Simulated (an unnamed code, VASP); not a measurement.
# Cross-check of SrO between VASP and the unnamed code

Wanted: the spread between two codes on one cell, functional and k mesh. The cell is taken from a series of runs on this material, whose earlier steps may have relaxed, scaled, displaced or heated it; both programs get it as it stands.

Main program and level: unnamed code; plane waves, with VASP 6.6.1 beside it; LDA and PBEsol.

**1. Starting point**

It takes space group Fm-3m (No. 225, cubic). Conventional cell: a = 5.064 Å, b = 5.064 Å, c = 5.064 Å, α = 90.00°, β = 90.00°, γ = 90.00°. Sr has 6 O at 2.53 Å nearest. Nearest to O lie 6 Sr at 2.53 Å. Farther neighbours and most contacts between anions are not listed.

As a file:

```cif
data_structure
_symmetry_space_group_name_H-M 'P 1'
_symmetry_Int_Tables_number 1
_cell_length_a 3.5810
_cell_length_b 3.5810
_cell_length_c 3.5810
_cell_angle_alpha 60.000
_cell_angle_beta 60.000
_cell_angle_gamma 60.000
_cell_volume 32.47
loop_
_atom_site_label
_atom_site_type_symbol
_atom_site_fract_x
_atom_site_fract_y
_atom_site_fract_z
_atom_site_occupancy
Sr1 Sr 0.00000 0.00000 0.00000 1
O2 O 0.50000 0.50000 0.50000 1
```

**2. VASP: elastic constants, LDA, pair 1**

Elastic constants are differences of stresses under small strains, so they test the stress and the mesh.

Lines of VASP's logs that name or quote its potential files are left out.

The input, INCAR:

```
SYSTEM = SrO
PREC = Accurate
ENCUT = 600
EDIFF = 1E-08
NELM = 120
ISMEAR = 0
SIGMA = 0.02
LREAL = .FALSE.
ALGO = Normal
GGA = CA
NBANDS = 14
LORBIT = 11
LWAVE = .FALSE.
LCHARG = .FALSE.
ISIF = 3
IBRION = 6
NFREE = 2
POTIM = 0.015
NSW = 1
LASPH = .TRUE.
GGA_COMPAT = .FALSE.
EFERMI = MIDGAP
KPAR = 2
```

The input, POSCAR:

```
SrO
1.0
    0.0000000000      2.5321838692      2.5321838692
    2.5321838692      0.0000000000      2.5321838692
    2.5321838692      2.5321838692      0.0000000000
Sr O
1 1
Direct
    0.0000000000      0.0000000000      0.0000000000
    0.5000000000      0.5000000000      0.5000000000
```

The input, KPOINTS:

```
Automatic mesh
0
Gamma
6 6 6
0 0 0
```

Potentials, in the order of the species: Sr_sv and O (LDA family, release 64).

Command:

```sh
> mpirun -np 2 vasp_std
```

Numbers of over 12 decimals in the logs are rounded to 6 here.

The program printed:

```text
[banner, memory and clock lines left out]
running    2 mpi-ranks, on    1 nodes
 distrk:  each k-point on    1 cores,    2 groups
 distr:  one band on    1 cores,    1 groups

 POSCAR found type information on POSCAR SrO
 POSCAR found :  2 types and       2 ions
 LDA part: xc-table for (Slater(with rela. corr.)+CA(PZ))
 , standard interpolation
 POSCAR, INCAR and KPOINTS ok, starting setup
 FFT: planning ... GRIDC
 FFT: planning ... GRID_SOFT
 FFT: planning ... GRID
 WAVECAR not read
 entering main loop
       N       E                     dE             d eps       ncg     rms          rms(c)
DAV:   1     0.788254233845E+02    0.78825E+02   -0.93036E+03   448   0.126E+03
DAV:   2    -0.118097202583E+02   -0.90635E+02   -0.82449E+02   604   0.253E+02
DAV:   3    -0.154810676433E+02   -0.36713E+01   -0.36449E+01   586   0.459E+01
DAV:   4    -0.155830845749E+02   -0.10202E+00   -0.10197E+00   526   0.716E+00
DAV:   5    -0.155855427142E+02   -0.24581E-02   -0.24581E-02   580   0.875E-01    0.188E+01
DAV:   6    -0.136002989798E+02    0.19852E+01   -0.68804E+00   460   0.211E+01    0.226E+01
DAV:   7    -0.134369450311E+02    0.16335E+00   -0.37980E-01   512   0.550E+00    0.126E+01
DAV:   8    -0.133878319860E+02    0.49113E-01   -0.13497E-01   574   0.350E+00    0.141E+00
DAV:   9    -0.133886955548E+02   -0.86357E-03   -0.55774E-03   664   0.469E-01    0.291E-01
DAV:  10    -0.133886031096E+02    0.92445E-04   -0.31334E-04   490   0.195E-01    0.148E-01
DAV:  11    -0.133886227664E+02   -0.19657E-04   -0.46190E-05   508   0.626E-02    0.182E-02
DAV:  12    -0.133886241836E+02   -0.14172E-05   -0.28515E-06   512   0.137E-02    0.939E-03
DAV:  13    -0.133886239677E+02    0.21591E-06   -0.10788E-06   520   0.786E-03    0.211E-03
DAV:  14    -0.133886239806E+02   -0.12836E-07   -0.53532E-08   490   0.208E-03    0.892E-04
DAV:  15    -0.133886239802E+02    0.32333E-09   -0.11433E-09   280   0.345E-04
   1 F= -.13388624E+02 E0= -.13388624E+02  d E =0.000000E+00
[... from here on, the cycles between the ionic steps are left out ...]
   2 F= -.13386187E+02 E0= -.13386187E+02  d E =0.000000E+00
   3 F= -.13381103E+02 E0= -.13381103E+02  d E =0.000000E+00
   9 F= -.13387363E+02 E0= -.13387363E+02  d E =0.000000E+00
  10 F= -.13387363E+02 E0= -.13387363E+02  d E =0.000000E+00
  11 F= -.13387363E+02 E0= -.13387363E+02  d E =0.000000E+00
  12 F= -.13387363E+02 E0= -.13387363E+02  d E =0.000000E+00
  13 F= -.13387363E+02 E0= -.13387363E+02  d E =0.000000E+00
  14 F= -.13388343E+02 E0= -.13388343E+02  d E =0.000000E+00
  15 F= -.13388343E+02 E0= -.13388343E+02  d E =0.000000E+00
  16 F= -.13388344E+02 E0= -.13388344E+02  d E =0.000000E+00
 Finite differences progress:
  Degree of freedom:   8/  8
  Displacement:        1/  2
  Total:              15/ 16
 bond charge predicted
       N       E                     dE             d eps       ncg     rms          rms(c)
DAV:   1    -0.133876452267E+02    0.69892E-03   -0.40117E+00   840   0.132E+01    0.368E-01
DAV:   2    -0.133888860336E+02   -0.12408E-02   -0.24771E-02  1044   0.118E+00    0.326E-01
DAV:   3    -0.133883594608E+02    0.52657E-03   -0.11268E-03   950   0.297E-01    0.110E-01
DAV:   4    -0.133883489650E+02    0.10496E-04   -0.23155E-04   972   0.125E-01    0.307E-02
DAV:   5    -0.133883455952E+02    0.33698E-05   -0.15032E-05   924   0.327E-02    0.161E-02
DAV:   6    -0.133883441959E+02    0.13992E-05   -0.32557E-06   978   0.196E-02    0.489E-03
DAV:   7    -0.133883441467E+02    0.49239E-07   -0.62331E-07   888   0.673E-03    0.132E-03
DAV:   8    -0.133883441471E+02   -0.41018E-09   -0.18678E-08   804   0.138E-03
  17 F= -.13388344E+02 E0= -.13388344E+02  d E =0.000000E+00
 Finite differences progress:
  Degree of freedom:   8/  8
  Displacement:        2/  2
  Total:              16/ 16
```

Hardware: 2 MPI ranks of Intel Xeon 6975P-C (Granite Rapids), shared host.

Parts of OUTCAR (step 2):

```text
ion  position               nearest neighbor table
   1  0.000  0.000  0.000-   2 2.53   2 2.53   2 2.53   2 2.53   2 2.53   2 2.53
   2  0.500  0.500  0.500-   1 2.53   1 2.53   1 2.53   1 2.53   1 2.53   1 2.53

  LATTYP: Found a face centered cubic cell.
 ALAT       =     5.0643677384

 Subroutine GETGRP returns: Found 48 space group operations
 (whereof 48 operations were pure point group operations)

The static configuration has the point symmetry O_h .

 Found     16 irreducible k-points:

   k-points           NKPTS =     16   k-points in BZ     NKDIM =     16   number of bands    NBANDS=     14

   dimension x,y,z NGX =    30 NGY =   30 NGZ =   30
   dimension x,y,z NGXF=    60 NGYF=   60 NGZF=   60

   ENCUT  =  600.0 eV  44.10 Ry    6.64 a.u.   7.15  7.15  7.15*2*pi/ulx,y,z

   NELECT =      16.0000    total number of electrons

 k-points in reciprocal lattice and weights: Automatic mesh
   0.00000000  0.00000000  0.00000000       0.005
   0.16666667  0.00000000  0.00000000       0.037
   0.33333333  0.00000000  0.00000000       0.037
   0.50000000  0.00000000  0.00000000       0.019
   0.16666667  0.16666667  0.00000000       0.028
   0.33333333  0.16666667  0.00000000       0.111
   0.50000000  0.16666667  0.00000000       0.111
  -0.33333333  0.16666667  0.00000000       0.111
  -0.16666667  0.16666667  0.00000000       0.056
[...]
-0.33333333  0.33333333  0.16666667       0.111
  -0.33333333  0.50000000  0.16666667       0.056

 average (electrostatic) potential at core
       1 -35.8932       2 -71.6912

 E-fermi :   3.1008

 k-point     1 :       0.0000    0.0000    0.0000
  band No.  band energies     occupation
    ...
      4     -12.0378      2.00000
      5     -12.0373      2.00000
      6       1.5699      2.00000
      7       1.5699      2.00000
      8       1.5701      2.00000
      9       5.7028      0.00000
     10       7.7690      0.00000
     11       7.7700      0.00000
     12       7.7700      0.00000
     13      10.1004      0.00000
    ...

 k-point     2 :       0.1667    0.0000    0.0000
  band No.  band energies     occupation
    ...
      4     -12.0619      2.00000
      5     -11.5070      2.00000
      6       0.7955      2.00000
      7       1.2046      2.00000
      8       1.2053      2.00000
      9       6.8974      0.00000
     10       7.5556      0.00000
     11       8.3414      0.00000
     12       8.3416      0.00000
     13      10.8633      0.00000
    ...

 k-point     3 :       0.3333    0.0000    0.0000
  band No.  band energies     occupation
    ...
      4     -12.1089      2.00000
      5     -10.9293      2.00000
      6      -0.3099      2.00000
      7       0.5861      2.00000
      8       0.5865      2.00000
      9       7.7909      0.00000
     10       9.0708      0.00000
     11       9.7400      0.00000
     12       9.7402      0.00000
     13      12.5586      0.00000
    ...

  Total        0.1534759      0.1468922      0.1468922      0.0000000      0.0000000      0.0000000
  in kB        7.5724245      7.2475894      7.2475894      0.0000000      0.0000000      0.0000000
  external PRESSURE =       7.3558678 kB  Pullay stress =       0.0000000 kB

  energy-cutoff  :      600.00
  volume of cell :       32.47
      direct lattice vectors                 reciprocal lattice vectors
     0.000000000  2.532183869  2.532183869    -0.197458015  0.197458015  0.197458015
     2.532183869  0.000000000  2.532183869     0.197458015 -0.197458015  0.197458015
     2.532183869  2.532183869  0.000000000     0.197458015  0.197458015 -0.197458015

 POSITION                                       TOTAL-FORCE (eV/Angst)
 -----------------------------------------------------------------------------------
      0.00000      0.00000      0.00000        -0.037337      0.000000      0.000000
      2.51718      2.53218      2.53218         0.037337      0.000000      0.000000
 -----------------------------------------------------------------------------------
    total drift:                               -0.000229      0.000000      0.000000

  FREE ENERGIE OF THE ION-ELECTRON SYSTEM (eV)
  ---------------------------------------------------
  free  energy   TOTEN  =       -13.3883441471 eV

  energy  without entropy=      -13.3883441471  energy(sigma->0) =      -13.38834415

  SYMMETRIZED ELASTIC MODULI (kBar)
 Direction    XX          YY          ZZ          XY          YZ          ZX
 --------------------------------------------------------------------------------
 XX        2178.3089    512.4264    512.4264     -0.0000      0.0000     -0.0000
 YY         512.4264   2178.3089    512.4264     -0.0000      0.0000     -0.0000
 ZZ         512.4264    512.4264   2178.3089     -0.0000      0.0000     -0.0000
 XY          -0.0000     -0.0000     -0.0000    555.1993      0.0000      0.0000
 YZ           0.0000      0.0000      0.0000      0.0000    555.1993     -0.0000
 ZX          -0.0000     -0.0000     -0.0000      0.0000     -0.0000    555.1993
 --------------------------------------------------------------------------------

 Eigenvectors and eigenvalues of the dynamical matrix
 ----------------------------------------------------

   1 f  =    6.705732 THz    42.133359 2PiTHz  223.679156 cm-1    27.732668 meV
             X         Y         Z           dx          dy          dz
      0.000000  0.000000  0.000000     0.354833    0.169643    0.000000
      2.532184  2.532184  2.532184    -0.829486   -0.396570    0.000000

   2 f  =    6.705732 THz    42.133359 2PiTHz  223.679156 cm-1    27.732668 meV
             X         Y         Z           dx          dy          dz
      0.000000  0.000000  0.000000     0.169643   -0.354833    0.000000
      2.532184  2.532184  2.532184    -0.396570    0.829486    0.000000

   3 f  =    6.705732 THz    42.133359 2PiTHz  223.679156 cm-1    27.732668 meV
             X         Y         Z           dx          dy          dz
      0.000000  0.000000  0.000000     0.000000    0.000000   -0.393300
      2.532184  2.532184  2.532184     0.000000    0.000000    0.919410

   4 f/i=    0.002549 THz     0.016016 2PiTHz    0.085025 cm-1     0.010542 meV
             X         Y         Z           dx          dy          dz
      0.000000  0.000000  0.000000    -0.132066    0.907431    0.066657
      2.532184  2.532184  2.532184    -0.056494    0.388176    0.028514

   5 f/i=    0.002549 THz     0.016016 2PiTHz    0.085025 cm-1     0.010542 meV
             X         Y         Z           dx          dy          dz
      0.000000  0.000000  0.000000    -0.909719   -0.130438   -0.026698
      2.532184  2.532184  2.532184    -0.389155   -0.055798   -0.011421

   6 f/i=    0.002549 THz     0.016016 2PiTHz    0.085025 cm-1     0.010542 meV
             X         Y         Z           dx          dy          dz
      0.000000  0.000000  0.000000    -0.016894   -0.069789    0.916602
      2.532184  2.532184  2.532184    -0.007227   -0.029854    0.392099

 ELASTIC MODULI CONTR FROM IONIC RELAXATION (kBar)
 Direction    XX          YY          ZZ          XY          YZ          ZX
 --------------------------------------------------------------------------------
 XX           0.0000      0.0000      0.0000      0.0000      0.0000      0.0000
 YY           0.0000      0.0000      0.0000      0.0000      0.0000      0.0000
 ZZ           0.0000      0.0000      0.0000      0.0000      0.0000      0.0000
 XY           0.0000      0.0000      0.0000      0.0000      0.0000      0.0000
 YZ           0.0000      0.0000      0.0000      0.0000      0.0000      0.0000
 ZX           0.0000      0.0000      0.0000      0.0000      0.0000      0.0000
 --------------------------------------------------------------------------------

 TOTAL ELASTIC MODULI (kBar)
 Direction    XX          YY          ZZ          XY          YZ          ZX
 --------------------------------------------------------------------------------
 XX        2178.3089    512.4264    512.4264     -0.0000      0.0000     -0.0000
 YY         512.4264   2178.3089    512.4264     -0.0000      0.0000     -0.0000
 ZZ         512.4264    512.4264   2178.3089     -0.0000      0.0000     -0.0000
 XY          -0.0000     -0.0000     -0.0000    555.1993      0.0000      0.0000
 YZ           0.0000      0.0000      0.0000      0.0000    555.1993     -0.0000
 ZX          -0.0000     -0.0000     -0.0000      0.0000     -0.0000    555.1993
 --------------------------------------------------------------------------------

 total charge
# of ion       s       p       d       tot
------------------------------------------
    1        2.020   5.818   0.285   8.123
    2        1.539   3.419   0.000   4.958
--------------------------------------------------
tot          3.559   9.237   0.285  13.081

[... 3 further parts left out ...]
```

CONTCAR:

```
SrO
   1.00000000000000
     0.0000000000000000    2.5321838691999998    2.5321838691999998
     2.5321838691999998    0.0000000000000000    2.5321838691999998
     2.5321838691999998    2.5321838691999998    0.0000000000000000
  Sr              O
     1     1
Direct
     0.0000000000000000    0.0000000000000000    0.0000000000000000
     0.5029618702224691    0.4970381297775309    0.4970381297775309
```

Levels, forces or a CONTCAR printed for this step are those of its last displaced cell, not of the structure at rest.

(Part 1 of 3 ends here.)

[Lines on the potential files, build, host, timing and source positions are cut from VASP's logs without a mark.]

[Logs are printed without paths, hosts, clocks, repeated set-up lines and the standing remarks that a program may print on its own settings, such as how far it seeks lower states.]

[Hosts, paths, dates, database ids (printed as entryN), source tags and the programs' standing remarks are cut or masked in the printed files.]

[VASP runs that did not converge can be left out without a line of their own.]
